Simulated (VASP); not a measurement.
# K3Sr (Fm-3m) in VASP: further runs

K3Sr is run at these levels: LDA, PBEsol+D3(BJ), PBEsol; tasks: single point.

All numbers are computed with VASP 6.6.1; they aren't measurements. Logs are shortened: lines on timing, memory, paths and dates and some standing lists are left out, and cuts for length are marked.

## (1) The cell of the first run

It takes space group Fm-3m (No. 225, cubic). Conventional cell: a = 9.906 Å, b = 9.906 Å, c = 9.906 Å, α = 90.00°, β = 90.00°, γ = 90.00°. Within 5.6 Å of K (site symmetry -43m) lie 10 K at 4.29 to 4.95 Å and 4 Sr at 4.29 Å. K (site symmetry m-3m) has 8 K at 4.29 Å and 6 Sr at 4.95 Å within 5.6 Å. Within 5.6 Å of Sr (site symmetry m-3m) lie 14 K at 4.29 to 4.95 Å.

## (2) Single point, LDA

Contents of INCAR:

```
SYSTEM = K3Sr
  ALGO = Normal
  EDIFF = 1E-6
  ENCUT = 520
  ISIF = 2
  ISMEAR = 1
  LASPH = .TRUE.
  LCHARG = .FALSE.
  LREAL = .FALSE.
  LWAVE = .FALSE.
  NBANDS = 26
  NELM = 100
  PREC = Accurate
  SIGMA = 0.1
```

Contents of KPOINTS:

```
k-points
0
G
  4 4 4
  0 0 0
```

Contents of POSCAR:

```
K3Sr
1.0
    0.0000000000      4.9527635513      4.9527635513
    4.9527635513      0.0000000000      4.9527635513
    4.9527635513      4.9527635513      0.0000000000
K Sr
3 1
Direct
    0.2500000000      0.2500000000      0.2500000000
    0.7500000000      0.7500000000      0.7500000000
    0.5000000000      0.5000000000      0.5000000000
    0.0000000000      0.0000000000      0.0000000000
```

Potentials or basis: VASP PAW LDA potentials, release 64 (K_sv, Sr_sv).

Run with:

```console
cat potpaw_LDA.64/K_sv/POTCAR potpaw_LDA.64/Sr_sv/POTCAR > POTCAR
mpirun -np 1 vasp_std > vasp.out
```

OUTCAR:

```text
SYSTEM = K3Sr
   EDIFF = 1E-6
   ENCUT = 520
   ISIF = 2
   ISMEAR = 1
   LASPH = .TRUE.
   LREAL = .FALSE.
   NELM = 100
   PREC = Accurate

 ion  position               nearest neighbor table
   1  0.250  0.250  0.250-   4 4.29   4 4.29   4 4.29   4 4.29
   2  0.750  0.750  0.750-   4 4.29   4 4.29   4 4.29   4 4.29
   3  0.500  0.500  0.500-
   4  0.000  0.000  0.000-   2 4.29   2 4.29   2 4.29   1 4.29   2 4.29   1 4.29   1 4.29   1 4.29

  LATTYP: Found a face centered cubic cell.
 ALAT       =     9.9055271026

  Lattice vectors:

 A1 = (   0.0000000000,   4.9527635513,   4.9527635513)
 A2 = (   4.9527635513,   0.0000000000,   4.9527635513)
 A3 = (   4.9527635513,   4.9527635513,   0.0000000000)

Analysis of symmetry for initial positions (statically):
=====================================================================
 Subroutine PRICEL returns:
 Original cell was already a primitive cell.

 Routine SETGRP: Setting up the symmetry group for a
 face centered cubic supercell.

 Subroutine GETGRP returns: Found 48 space group operations
 (whereof 48 operations were pure point group operations)
 out of a pool of 48 trial point group operations.

The static configuration has the point symmetry O_h .

Analysis of symmetry for dynamics (positions and initial velocities):
=====================================================================
 Subroutine PRICEL returns:
 Original cell was already a primitive cell.

 Routine SETGRP: Setting up the symmetry group for a
 face centered cubic supercell.

 Subroutine GETGRP returns: Found 48 space group operations
 (whereof 48 operations were pure point group operations)
 out of a pool of 48 trial point group operations.

The dynamic configuration has the point symmetry O_h .

 Subroutine INISYM returns: Found 48 space group operations
 (whereof 48 operations are pure point group operations),
 and found     1 'primitive' translations

----------------------------------------------------------------------------------------

                                     Primitive cell

  volume of cell :     242.9813

  direct lattice vectors                    reciprocal lattice vectors
     0.000000000  4.952763551  4.952763551    -0.100953739  0.100953739  0.100953739
     4.952763551  0.000000000  4.952763551     0.100953739 -0.100953739  0.100953739
     4.952763551  4.952763551  0.000000000     0.100953739  0.100953739 -0.100953739

  length of vectors
     7.004265385  7.004265385  7.004265385     0.174857006  0.174857006  0.174857006

  position of ions in fractional coordinates (direct lattice)
     0.250000000  0.250000000  0.250000000
     0.750000000  0.750000000  0.750000000
     0.500000000  0.500000000  0.500000000
     0.000000000  0.000000000  0.000000000

  ion indices of the primitive-cell ions
   primitive index   ion index
                 1           1
                 2           2
                 3           3
                 4           4

----------------------------------------------------------------------------------------

 KPOINTS: k-points

Automatic generation of k-mesh.
 Grid dimensions read from file:
 generate k-points for:    4    4    4

 Generating k-lattice:

  Cartesian coordinates                     Fractional coordinates (reciprocal lattice)
    -0.025238435  0.025238435  0.025238435     0.250000000  0.000000000  0.000000000
     0.025238435 -0.025238435  0.025238435     0.000000000  0.250000000  0.000000000
     0.025238435  0.025238435 -0.025238435     0.000000000  0.000000000  0.250000000

  Length of vectors
     0.043714251  0.043714251  0.043714251

  Shift w.r.t. Gamma in fractional coordinates (k-lattice)
     0.000000000  0.000000000  0.000000000

 Subroutine IBZKPT returns following result:
 ===========================================

 Found      8 irreducible k-points:

 Following reciprocal coordinates:
            Coordinates               Weight
  0.000000  0.000000  0.000000      1.000000
  0.250000  0.000000  0.000000      8.000000
  0.500000  0.000000  0.000000      4.000000
  0.250000  0.250000  0.000000      6.000000
  0.500000  0.250000  0.000000     24.000000
 -0.250000  0.250000  0.000000     12.000000
  0.500000  0.500000  0.000000      3.000000
 -0.250000  0.500000  0.250000      6.000000
   k-points           NKPTS =      8   k-points in BZ     NKDIM =      8   number of bands    NBANDS=     26
   number of dos      NEDOS =    301   number of ions     NIONS =      4
   total plane-waves  NPLWV = 157464
   dimension x,y,z NGX =    54 NGY =   54 NGZ =   54
   dimension x,y,z NGXF=   108 NGYF=  108 NGZF=  108
   ions per type =               3   1
   NGX,Y,Z   is equivalent  to a cutoff of  12.82, 12.82, 12.82 a.u.
   NGXF,Y,Z  is equivalent  to a cutoff of  25.63, 25.63, 25.63 a.u.
 SYSTEM =  K3Sr
   PREC   = accura    normal or accurate (medium, high low for compatibility)
   ISTART =      0    job   : 0-new  1-cont  2-samecut
   ICHARG =      2    charge: 1-file 2-atom 10-const
   ISPIN  =      1    spin polarized calculation?
   LNONCOLLINEAR =      F non collinear calculations
   LSORBIT =      F    spin-orbit coupling
   LASPH  =      T    aspherical Exc in radial PAW
   ENCUT  =  520.0 eV  38.22 Ry    6.18 a.u.  13.02 13.02 13.02*2*pi/ulx,y,z
   NELM   =    100;   NELMIN=  2; NELMDL= -5     # of ELM steps
   EDIFF  = 0.1E-05   stopping-criterion for ELM
   LREAL  =      F    real-space projection
   EDIFFG = 0.1E-04   stopping-criterion for IOM
   NSW    =      0    number of steps for IOM
   IBRION =     -1    ionic relax: 0-MD 1-quasi-New 2-CG
   NFREE  =      0    steps in history (QN), initial steepest desc. (CG)
   ISIF   =      2    stress and relaxation
   ISYM   =      2    0-nonsym 1-usesym 2-fastsym
   POTIM  = 0.5000    time-step for ionic-motion
   TEBEG  =    0.0;   TEEND  =   0.0 temperature during run
   PSTRESS=    0.0 pullay stress
   NELECT =      37.0000    total number of electrons
   NUPDOWN=      -1.0000    fix difference up-down
   EMIN   =  10.00;   EMAX   =-10.00  energy-range for DOS
   EFERMI =   0.00;   METHOD = LEGACY
   ISMEAR =     1;   SIGMA  =   0.10  broadening in eV -4-tet -1-fermi 0-gaus
   EFERMI_NEDOS =   21; number of points for ismear=-14 and -15
   IALGO  =     38    algorithm
   IMIX   =      4    mixing-type and parameters
     AMIX     =   0.40;   BMIX     =  1.00
     AMIX_MAG =   1.60;   BMIX_MAG =  1.00
  volume/ion in A,a.u.               =      60.75       409.93
  Fermi-wavevector in a.u.,A,eV,Ry     =   0.874214  1.652025 10.398257  0.764250
  Thomas-Fermi vector in A             =   1.993714
   LORBIT       =      0    0 simple, 1 ext, 2 COOP (PROOUT), +10 PAW based schemes
   GGA     = CA    functional components
   LHFCALC =     F    Hartree Fock is set to
   AEXX    =    0.0000 exact exchange contribution
   IVDW    =     0    specifies the selected vdW correction
   LEPSILON=     F    determine dielectric tensor
   LRPA    =     F    only Hartree local field effects (RPA)
 non-spin polarized calculation
 Methfessel and Paxton  Order N= 1 SIGMA  =   0.10
  energy-cutoff  :      520.00
  volume of cell :      242.98
 maximum number of plane-waves:      6588
 NGX is ok and might be reduce to    54
   NGX = 27   NGY = 27   NGZ = 27

 number of electron      36.9999998 magnetization

 Free energy of the ion-electron system (eV)
  ---------------------------------------------------
  ext. energy  EPLUGINS =         0.00000000
  ---------------------------------------------------
  free energy    TOTEN  =        -4.91131293 eV

  energy without entropy =       -4.89881799  energy(sigma->0) =       -4.90714795

 E-fermi :   0.2695     XC(G=0):  -6.6222

 val. band max:        0.2447712358   @ k =   0.5000   0.2500   0.0000
 cond. band min:       0.2804878666   @ k =   0.2500   0.0000   0.0000
 fundamental gap:      0.0357166307
 Fermi energy:         0.2694666590

 k-point     1 :       0.0000    0.0000    0.0000
  band No.  band energies     occupation
      1     -36.9948      2.00000
      2     -31.1539      2.00000
      3     -31.0806      2.00000
      4     -31.0792      2.00000
      5     -19.0431      2.00000
      6     -19.0431      2.00000
[... 18 lines left out ...]
     25       1.6579     -0.00000
     26       3.2470      0.00000

 k-point     2 :       0.2500    0.0000    0.0000
  band No.  band energies     occupation
      1     -36.9948      2.00000
      2     -31.1537      2.00000
      3     -31.0806      2.00000
      4     -31.0795      2.00000
      5     -19.0432      2.00000
      6     -19.0431      2.00000
[... 18 lines left out ...]
     25       1.7599     -0.00000
     26       3.0949      0.00000

 k-point     3 :       0.5000    0.0000    0.0000
  band No.  band energies     occupation
      1     -36.9948      2.00000
      2     -31.1535      2.00000
      3     -31.0802      2.00000
      4     -31.0801      2.00000
      5     -19.0433      2.00000
      6     -19.0432      2.00000
[... 18 lines left out ...]
     25       1.8454     -0.00000
     26       2.3732      0.00000

 k-point     4 :       0.2500    0.2500    0.0000
  band No.  band energies     occupation
      1     -36.9948      2.00000
      2     -31.1536      2.00000
      3     -31.0806      2.00000
      4     -31.0796      2.00000
      5     -19.0432      2.00000
      6     -19.0432      2.00000
[... 18 lines left out ...]
     25       1.8836     -0.00000
     26       3.6067      0.00000

 k-point     5 :       0.5000    0.2500    0.0000
  band No.  band energies     occupation
      1     -36.9948      2.00000
      2     -31.1534      2.00000
      3     -31.0804      2.00000
      4     -31.0800      2.00000
      5     -19.0433      2.00000
      6     -19.0433      2.00000
[... 18 lines left out ...]
     25       1.9550     -0.00000
     26       3.0772      0.00000

 k-point     6 :      -0.2500    0.2500    0.0000
  band No.  band energies     occupation
      1     -36.9948      2.00000
      2     -31.1535      2.00000
      3     -31.0804      2.00000
      4     -31.0799      2.00000
      5     -19.0432      2.00000
      6     -19.0432      2.00000
[... 18 lines left out ...]
     25       1.9471     -0.00000
     26       2.9203      0.00000

 k-point     7 :       0.5000    0.5000    0.0000
  band No.  band energies     occupation
      1     -36.9948      2.00000
      2     -31.1533      2.00000
      3     -31.0806      2.00000
      4     -31.0799      2.00000
      5     -19.0433      2.00000
      6     -19.0433      2.00000
[... 18 lines left out ...]
     25       1.9681     -0.00000
     26       3.2732      0.00000

 k-point     8 :      -0.2500    0.5000    0.2500
  band No.  band energies     occupation
      1     -36.9948      2.00000
      2     -31.1533      2.00000
      3     -31.0802      2.00000
      4     -31.0802      2.00000
      5     -19.0433      2.00000
      6     -19.0432      2.00000
[... 18 lines left out ...]
     25       1.9734     -0.00000
     26       3.2287      0.00000

------------------------ aborting loop because EDIFF is reached ----------------------------------------

  FORCE on cell =-STRESS in cart. coord.  units (eV):
  Direction    XX          YY          ZZ          XY          YZ          ZX
  --------------------------------------------------------------------------------------
  -------------------------------------------------------------------------------------
  Total       -0.0546613     -0.0546613     -0.0546613     -0.0000000      0.0000000     -0.0000000
  in kB       -0.3604276     -0.3604276     -0.3604276     -0.0000000      0.0000000     -0.0000000
  external PRESSURE =      -0.3604276 kB  Pullay stress =       0.0000000 kB

 VOLUME and BASIS-vectors are now :
 -----------------------------------------------------------------------------
  energy-cutoff  :      520.00
  volume of cell :      242.98
      direct lattice vectors                 reciprocal lattice vectors
     0.000000000  4.952763551  4.952763551    -0.100953739  0.100953739  0.100953739
     4.952763551  0.000000000  4.952763551     0.100953739 -0.100953739  0.100953739
     4.952763551  4.952763551  0.000000000     0.100953739  0.100953739 -0.100953739

 POSITION                                       TOTAL-FORCE (eV/Angst)
 -----------------------------------------------------------------------------------
      2.47638      2.47638      2.47638         0.000000     -0.000000      0.000000
      7.42915      7.42915      7.42915        -0.000000      0.000000     -0.000000
      4.95276      4.95276      4.95276        -0.000000     -0.000000      0.000000
      0.00000      0.00000      0.00000        -0.000000     -0.000000      0.000000
 -----------------------------------------------------------------------------------
    total drift:                                0.000000      0.000000      0.000000

  FREE ENERGIE OF THE ION-ELECTRON SYSTEM (eV)
  ---------------------------------------------------
  free  energy   TOTEN  =        -4.9113129349 eV

  energy  without entropy=       -4.8988179919  energy(sigma->0) =       -4.90714795
```

Wall time 64 s (1 thread of AMD EPYC 7R13, shared host); peak memory 0.28 GiB.

Results:

- Free energy: -4.9113 eV
- Pressure: 0.0 GPa
- Band gap on the k mesh: zero (an odd number of electrons rules out a gap without spin polarisation)

Levels at points of the mesh, in eV from the Fermi level:
| k point | band 14 | band 15 | band 16 | band 17 | band 18 | band 19 | band 20 | band 21 | band 22 | band 23 |
| --- | --- | --- | --- | --- | --- | --- | --- | --- | --- | --- |
| (0.00, 0.00, 0.00) | -15.06 | -15.06 | -15.06 | -2.70 | 0.89 | 0.89 | 0.89 | 0.91 | 0.91 | 1.39 |
| (0.50, 0.00, 0.00) | -15.07 | -15.06 | -15.06 | -1.63 | -1.13 | 0.77 | 0.77 | 0.98 | 1.15 | 1.15 |
| (0.50, 0.50, 0.00) | -15.07 | -15.07 | -15.07 | -1.25 | -0.80 | -0.03 | 0.04 | 0.73 | 0.73 | 1.60 |

[end of part 1 of 2]

The gap in the log of VASP goes by the Fermi energy; the results here count the filled bands.